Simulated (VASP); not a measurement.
# NbRh (Pmma) in VASP: further runs

Runs on NbRh. Level: r2SCAN. Tasks: single point.

All numbers are computed with VASP 6.6.1; they aren't measurements. Logs are shortened: lines on timing, memory, paths and dates and some standing lists are left out, and cuts for length are marked.

### 1 The cell of the first run

It takes space group Pmma (No. 51, orthorhombic). The conventional cell has a = 4.497 Å, b = 2.786 Å, c = 4.825 Å, α = 90.00°, β = 90.00°, γ = 90.00°. Within 3.7 Å of Nb (site symmetry mm2) lie 8 Rh at 2.70 to 2.82 Å and 6 Nb at 2.79 to 3.69 Å. Within 3.6 Å of Rh (site symmetry mm2) lie 8 Nb at 2.70 to 2.82 Å and 4 Rh at 2.79 to 2.88 Å.

### 2 Single point, r2SCAN

Contents of POSCAR:

```
NbRh
1.0
    4.4967080900      0.0000000000      0.0000000000
    0.0000000000      2.7859694800      0.0000000000
    0.0000000000      0.0000000000      4.8251392900
Nb Rh
2 2
Direct
    0.2500000000      0.0000000000      0.1964420011
    0.7500000000      0.0000000000      0.8035579989
    0.2500000000      0.5000000000      0.6872826122
    0.7500000000      0.5000000000      0.3127173878
```

Contents of INCAR.step1:

```
ALGO = Normal
EDIFF = 1E-4
ENCUT = 520
GGA = PE
ISMEAR = -1
LASPH = True
LCHARG = False
LREAL = False
LWAVE = True
NBANDS = 36
NELM = 100
PREC = Accurate
SIGMA = 0.1
```

Contents of INCAR.step2:

```
ALGO = Normal
EDIFF = 1E-7
ENCUT = 520
ISIF = 2
ISMEAR = -1
ISTART = 1
LASPH = True
LCHARG = False
LMIXTAU = True
LREAL = False
LWAVE = False
METAGGA = R2SCAN
NBANDS = 36
NELM = 100
PREC = Accurate
SIGMA = 0.1
```

Contents of KPOINTS:

```
k-points
0
Gamma
  8 12 7
```

Potentials or basis: VASP PAW PBE potentials, release 64 (Nb_sv, Rh_pv).

Started as:

```bash
cat potpaw_PBE.64/Nb_sv/POTCAR potpaw_PBE.64/Rh_pv/POTCAR > POTCAR
cp INCAR.step1 INCAR
mpirun -np 1 vasp_std > vasp.out
cp INCAR.step2 INCAR
mpirun -np 1 vasp_std > vasp.out
```

OUTCAR:

```text
EDIFF = 1E-7
   ENCUT = 520
   ISIF = 2
   ISMEAR = -1
   ISTART = 1
   LASPH = True
   LREAL = False
   METAGGA = R2SCAN
   NELM = 100
   PREC = Accurate

 ion  position               nearest neighbor table
   1  0.250  0.000  0.196-   4 2.70   4 2.70   4 2.70   4 2.70   3 2.75   3 2.75   3 2.82   3 2.82
                             2 2.94   2 2.94
   2  0.750  0.000  0.804-   3 2.70   3 2.70   3 2.70   3 2.70   4 2.75   4 2.75   4 2.82   4 2.82
                             1 2.94   1 2.94
   3  0.250  0.500  0.687-   2 2.70   2 2.70   2 2.70   2 2.70   1 2.75   1 2.75   1 2.82   1 2.82
                             4 2.88   4 2.88
   4  0.750  0.500  0.313-   1 2.70   1 2.70   1 2.70   1 2.70   2 2.75   2 2.75   2 2.82   2 2.82
                             3 2.88   3 2.88

  LATTYP: Found a simple orthorhombic cell.
 ALAT       =     2.7859694800
 B/A-ratio  =     1.6140550434
 C/A-ratio  =     1.7319426234

  Lattice vectors:

 A1 = (   0.0000000000,  -2.7859694800,   0.0000000000)
 A2 = (   4.4967080900,   0.0000000000,   0.0000000000)
 A3 = (   0.0000000000,   0.0000000000,   4.8251392900)

Analysis of symmetry for initial positions (statically):
=====================================================================
 Subroutine PRICEL returns:
 Original cell was already a primitive cell.

 Routine SETGRP: Setting up the symmetry group for a
 simple orthorhombic supercell.

 Subroutine GETGRP returns: Found  8 space group operations
 (whereof  4 operations were pure point group operations)
 out of a pool of  8 trial point group operations.

The static configuration has the point symmetry C_2h.
 The point group associated with its full space group is D_2h.

Analysis of symmetry for dynamics (positions and initial velocities):
=====================================================================
 Subroutine PRICEL returns:
 Original cell was already a primitive cell.

 Routine SETGRP: Setting up the symmetry group for a
 simple orthorhombic supercell.

 Subroutine GETGRP returns: Found  8 space group operations
 (whereof  4 operations were pure point group operations)
 out of a pool of  8 trial point group operations.

The dynamic configuration has the point symmetry C_2h.
 The point group associated with its full space group is D_2h.

 Subroutine INISYM returns: Found  8 space group operations
 (whereof  4 operations are pure point group operations),
 and found     1 'primitive' translations

----------------------------------------------------------------------------------------

                                     Primitive cell

  volume of cell :      60.4479

  direct lattice vectors                    reciprocal lattice vectors
     4.496708090  0.000000000  0.000000000     0.222384905  0.000000000  0.000000000
     0.000000000  2.785969480  0.000000000     0.000000000  0.358941477  0.000000000
     0.000000000  0.000000000  4.825139290     0.000000000  0.000000000  0.207247903

  length of vectors
     4.496708090  2.785969480  4.825139290     0.222384905  0.358941477  0.207247903

  position of ions in fractional coordinates (direct lattice)
     0.250000000  0.000000000  0.196442001
     0.750000000  0.000000000  0.803557999
     0.250000000  0.500000000  0.687282612
     0.750000000  0.500000000  0.312717388

  ion indices of the primitive-cell ions
   primitive index   ion index
                 1           1
                 2           2
                 3           3
                 4           4

----------------------------------------------------------------------------------------

 KPOINTS: k-points

Automatic generation of k-mesh.
 Grid dimensions read from file:
 generate k-points for:    8   12    7

 Generating k-lattice:

  Cartesian coordinates                     Fractional coordinates (reciprocal lattice)
     0.027798113  0.000000000  0.000000000     0.125000000  0.000000000  0.000000000
     0.000000000  0.029911790  0.000000000     0.000000000  0.083333333  0.000000000
     0.000000000  0.000000000  0.029606843     0.000000000  0.000000000  0.142857143

  Length of vectors
     0.027798113  0.029911790  0.029606843

  Shift w.r.t. Gamma in fractional coordinates (k-lattice)
     0.000000000  0.000000000  0.000000000

 Subroutine IBZKPT returns following result:
 ===========================================

 Found    140 irreducible k-points:

 Following reciprocal coordinates:
            Coordinates               Weight
  0.000000  0.000000  0.000000      1.000000
  0.125000  0.000000  0.000000      2.000000
  0.250000  0.000000  0.000000      2.000000
  0.375000  0.000000  0.000000      2.000000
  0.500000  0.000000  0.000000      1.000000
  0.000000  0.083333  0.000000      2.000000
[... 16 lines left out ...]
  0.250000  0.333333  0.000000      4.000000
  0.375000  0.333333  0.000000      4.000000
 [... further k-points ...]
   k-points           NKPTS =    140   k-points in BZ     NKDIM =    140   number of bands    NBANDS=     36
   number of dos      NEDOS =    301   number of ions     NIONS =      4
   total plane-waves  NPLWV =  31104
   dimension x,y,z NGX =    36 NGY =   24 NGZ =   36
   dimension x,y,z NGXF=    72 NGYF=   48 NGZF=   72
   ions per type =               2   2
   NGX,Y,Z   is equivalent  to a cutoff of  13.31, 14.32, 12.40 a.u.
   NGXF,Y,Z  is equivalent  to a cutoff of  26.62, 28.64, 24.81 a.u.
 SYSTEM =  unknown system
   PREC   = accura    normal or accurate (medium, high low for compatibility)
   ISTART =      1    job   : 0-new  1-cont  2-samecut
   ICHARG =      0    charge: 1-file 2-atom 10-const
   ISPIN  =      1    spin polarized calculation?
   LNONCOLLINEAR =      F non collinear calculations
   LSORBIT =      F    spin-orbit coupling
   LASPH  =      T    aspherical Exc in radial PAW
   ENCUT  =  520.0 eV  38.22 Ry    6.18 a.u.   8.36  5.18  8.97*2*pi/ulx,y,z
   NELM   =    100;   NELMIN=  2; NELMDL=  0     # of ELM steps
   EDIFF  = 0.1E-06   stopping-criterion for ELM
   LREAL  =      F    real-space projection
   EDIFFG = 0.1E-05   stopping-criterion for IOM
   NSW    =      0    number of steps for IOM
   IBRION =     -1    ionic relax: 0-MD 1-quasi-New 2-CG
   NFREE  =      0    steps in history (QN), initial steepest desc. (CG)
   ISIF   =      2    stress and relaxation
   ISYM   =      2    0-nonsym 1-usesym 2-fastsym
   POTIM  = 0.5000    time-step for ionic-motion
   TEBEG  =    0.0;   TEEND  =   0.0 temperature during run
   PSTRESS=    0.0 pullay stress
   NELECT =      56.0000    total number of electrons
   NUPDOWN=      -1.0000    fix difference up-down
   EMIN   =  10.00;   EMAX   =-10.00  energy-range for DOS
   EFERMI =   0.00;   METHOD = LEGACY
   ISMEAR =    -1;   SIGMA  =   0.10  broadening in eV -4-tet -1-fermi 0-gaus
   EFERMI_NEDOS =   21; number of points for ismear=-14 and -15
   IALGO  =     38    algorithm
   IMIX   =      4    mixing-type and parameters
     AMIX     =   0.40;   BMIX     =  1.00
     AMIX_MAG =   1.60;   BMIX_MAG =  1.00
  volume/ion in A,a.u.               =      15.11       101.98
  Fermi-wavevector in a.u.,A,eV,Ry     =   1.595918  3.015847 34.653411  2.546954
  Thomas-Fermi vector in A             =   2.693762
   LORBIT       =      0    0 simple, 1 ext, 2 COOP (PROOUT), +10 PAW based schemes
   METAGGA = R2SCAN    functional components
   LHFCALC =     F    Hartree Fock is set to
   AEXX    =    0.0000 exact exchange contribution
   IVDW    =     0    specifies the selected vdW correction
   LEPSILON=     F    determine dielectric tensor
   LRPA    =     F    only Hartree local field effects (RPA)
 non-spin polarized calculation
  energy-cutoff  :      520.00
  volume of cell :       60.45
 maximum number of plane-waves:      1646
 NGX is ok and might be reduce to    36
   NGX = 17   NGY = 11   NGZ = 17

 number of electron      55.9999999 magnetization

 Free energy of the ion-electron system (eV)
  ---------------------------------------------------
  ext. energy  EPLUGINS =         0.00000000
  ---------------------------------------------------
  free energy    TOTEN  =       -99.66328879 eV

  energy without entropy =      -99.53935422  energy(sigma->0) =      -99.60132151

 E-fermi :  12.4700     XC(G=0): -14.6465

 val. band max:       12.4683422075   @ k =   0.5000   0.3333   0.4286
 cond. band min:      12.4703090188   @ k =   0.1250   0.4167   0.2857
 fundamental gap:      0.0019668113
 Fermi energy:        12.4700188053

 k-point     1 :       0.0000    0.0000    0.0000
  band No.  band energies     occupation
      1     -44.3261      2.00000
      2     -44.2383      2.00000
      3     -35.6258      2.00000
      4     -35.5623      2.00000
      5     -35.4967      2.00000
      6     -35.4813      2.00000
[... 28 lines left out ...]
     35      16.7226      0.00000
     36      17.0125      0.00000

 k-point     2 :       0.1250    0.0000    0.0000
  band No.  band energies     occupation
      1     -44.3234      2.00000
      2     -44.2423      2.00000
      3     -35.6215      2.00000
      4     -35.5672      2.00000
      5     -35.4916      2.00000
      6     -35.4817      2.00000
[... 28 lines left out ...]
     35      16.7362      0.00000
     36      16.8102      0.00000

 k-point     3 :       0.2500    0.0000    0.0000
  band No.  band energies     occupation
      1     -44.3154      2.00000
      2     -44.2533      2.00000
      3     -35.6111      2.00000
      4     -35.5767      2.00000
      5     -35.4824      2.00000
      6     -35.4819      2.00000
[... 28 lines left out ...]
     35      16.4160      0.00000
     36      16.4608      0.00000
[... 742 lines left out ...]
 k-point    23 :       0.2500    0.3333    0.0000
  band No.  band energies     occupation
      1     -44.2022      2.00000
      2     -44.1388      2.00000
      3     -35.5879      2.00000
      4     -35.5871      2.00000
      5     -35.5753      2.00000
      6     -35.5477      2.00000
[... 28 lines left out ...]
     35      15.9262      0.00000
     36      19.0718      0.00000

 k-point    24 :       0.3750    0.3333    0.0000
  band No.  band energies     occupation
      1     -44.1876      2.00000
      2     -44.1533      2.00000
      3     -35.5862      2.00000
      4     -35.5807      2.00000
      5     -35.5796      2.00000
      6     -35.5596      2.00000
[... 28 lines left out ...]
     35      16.0093      0.00000
     36      17.5442      0.00000

 [... further k-points ...]

------------------------ aborting loop because EDIFF is reached ----------------------------------------

  FORCE on cell =-STRESS in cart. coord.  units (eV):
  Direction    XX          YY          ZZ          XY          YZ          ZX
  --------------------------------------------------------------------------------------
  -------------------------------------------------------------------------------------
  Total        4.0478467      3.8830768      3.8669333      0.0000000      0.0000000     -0.0000000
  in kB      107.2886373    102.9213943    102.4935089      0.0000000      0.0000000     -0.0000000
  external PRESSURE =     104.2345135 kB  Pullay stress =       0.0000000 kB

 VOLUME and BASIS-vectors are now :
 -----------------------------------------------------------------------------
  energy-cutoff  :      520.00
  volume of cell :       60.45
      direct lattice vectors                 reciprocal lattice vectors
     4.496708090  0.000000000  0.000000000     0.222384905  0.000000000  0.000000000
     0.000000000  2.785969480  0.000000000     0.000000000  0.358941477  0.000000000
     0.000000000  0.000000000  4.825139290     0.000000000  0.000000000  0.207247903

 POSITION                                       TOTAL-FORCE (eV/Angst)
 -----------------------------------------------------------------------------------
      1.12418      0.00000      0.94786        -0.000000     -0.000000     -0.017696
      3.37253      0.00000      3.87728        -0.000000     -0.000000      0.017696
      1.12418      1.39298      3.31623         0.000000      0.000000      0.007329
      3.37253      1.39298      1.50890        -0.000000     -0.000000     -0.007329
 -----------------------------------------------------------------------------------
    total drift:                                0.000000     -0.000000      0.000000

  FREE ENERGIE OF THE ION-ELECTRON SYSTEM (eV)
  ---------------------------------------------------
  free  energy   TOTEN  =       -99.6632887919 eV

  energy  without entropy=      -99.5393542219  energy(sigma->0) =      -99.60132151
```

It took 10 min on 1 thread of Intel Xeon Platinum 8488C (Sapphire Rapids), shared host; peak memory 0.36 GiB.

Results:

```
Free energy            : -99.6633 eV
Pressure               : 10.4 GPa
Largest force          : 0.018 eV/Å
Band gap on the k mesh : zero (bands 28 and 29 overlap by 2.47 eV)
```

Forces in eV/Å, atoms in the order of the input:
```
Nb   0.000  0.000 -0.018
Nb   0.000  0.000  0.018
Rh   0.000  0.000  0.007
Rh   0.000  0.000 -0.007
```

Levels at points of the mesh, in eV from the Fermi level:
```tsv
k point	band 24	band 25	band 26	band 27	band 28	band 29	band 30	band 31	band 32	band 33
(0.00, 0.00, 0.00)	-1.70	-1.66	-1.46	-0.68	-0.25	-0.18	0.70	1.40	2.95	3.90
(0.50, 0.00, 0.00)	-2.33	-1.40	-1.40	-1.39	-1.39	0.72	0.72	1.68	1.68	2.89
(0.00, 0.50, 0.00)	-2.36	-2.21	-1.10	-1.03	-0.57	-0.47	0.53	1.46	2.87	2.98
(0.50, 0.50, 0.00)	-2.61	-1.01	-1.01	-0.72	-0.72	0.83	0.83	1.43	1.43	4.42
```

Caveat: the cell stands under pressure; the PAW data sets were made with another functional, which shifts forces and pressure a little.

### 3 Single point, r2SCAN

This run uses another cell than the first one, of 15.43 Å³/atom.

Contents of POSCAR:

```
NbRh
1.0
    4.5277208500      0.0000000000      0.0000000000
    0.0000000000      2.8051836700      0.0000000000
    0.0000000000      0.0000000000      4.8584171600
Nb Rh
2 2
Direct
    0.2500000000      0.0000000000      0.1977198200
    0.7500000000      0.0000000000      0.8022801800
    0.2500000000      0.5000000000      0.6877154965
    0.7500000000      0.5000000000      0.3122845035
```

Contents of INCAR.step1:

```
SYSTEM = NbRh
PREC = Accurate
ENCUT = 520
ISMEAR = -1
SIGMA = 0.1
LREAL = .False.
LASPH = .True.
NELM = 100
NBANDS = 36
GGA = PE
ALGO = Normal
EDIFF = 1E-4
LWAVE = .True.
LCHARG = .False.
```

Contents of INCAR.step2:

```
SYSTEM = NbRh
PREC = Accurate
ENCUT = 520
EDIFF = 1E-7
ISMEAR = -1
SIGMA = 0.1
LREAL = .False.
LASPH = .True.
NELM = 100
ALGO = Normal
ISIF = 2
LWAVE = .False.
LCHARG = .False.
METAGGA = R2SCAN
LMIXTAU = .True.
NBANDS = 36
ISTART = 1
```

Contents of KPOINTS:

```
regular mesh
0
Gamma
  8 12 7
  0 0 0
```

Potentials or basis: VASP PAW PBE potentials, release 64 (Nb_sv, Rh_pv).

Started as:

```bash
cat potpaw_PBE.64/Nb_sv/POTCAR potpaw_PBE.64/Rh_pv/POTCAR > POTCAR
cp INCAR.step1 INCAR
mpirun -np 1 vasp_std > vasp.out
cp INCAR.step2 INCAR
mpirun -np 1 vasp_std > vasp.out
```

Run time: 14 min. Hardware: 1 thread of Intel Xeon Platinum 8488C (Sapphire Rapids), shared host; peak memory 0.37 GiB.

Results (log left out):

* Free energy: -99.7240 eV
* Pressure: 5.0 GPa
* Largest force: 0.012 eV/Å
* Band gap on the k mesh: zero (bands 28 and 29 overlap by 2.43 eV)

Forces in eV/Å, atoms in the order of the input:
```
Nb   0.000  0.000 -0.012
Nb   0.000  0.000  0.012
Rh   0.000  0.000  0.009
Rh   0.000  0.000 -0.009
```

Stress tensor (GPa, compression positive):
```
5.28 0.00 0.00
0.00 4.83 0.00
0.00 0.00 4.89
```

Levels at points of the mesh, in eV from the Fermi level:
| k point | band 24 | band 25 | band 26 | band 27 | band 28 | band 29 | band 30 | band 31 | band 32 | band 33 |
| --- | --- | --- | --- | --- | --- | --- | --- | --- | --- | --- |
| (0.00, 0.00, 0.00) | -1.68 | -1.63 | -1.43 | -0.65 | -0.25 | -0.20 | 0.71 | 1.33 | 2.88 | 3.80 |
| (0.50, 0.00, 0.00) | -2.27 | -1.38 | -1.38 | -1.36 | -1.36 | 0.67 | 0.67 | 1.61 | 1.61 | 2.82 |
| (0.00, 0.50, 0.00) | -2.30 | -2.17 | -1.10 | -1.03 | -0.54 | -0.47 | 0.50 | 1.39 | 2.78 | 2.87 |
| (0.50, 0.50, 0.00) | -2.57 | -0.99 | -0.99 | -0.68 | -0.68 | 0.82 | 0.82 | 1.38 | 1.38 | 4.30 |

Caveat: the cell stands under pressure; the PAW data sets were made with another functional, which shifts forces and pressure a little.
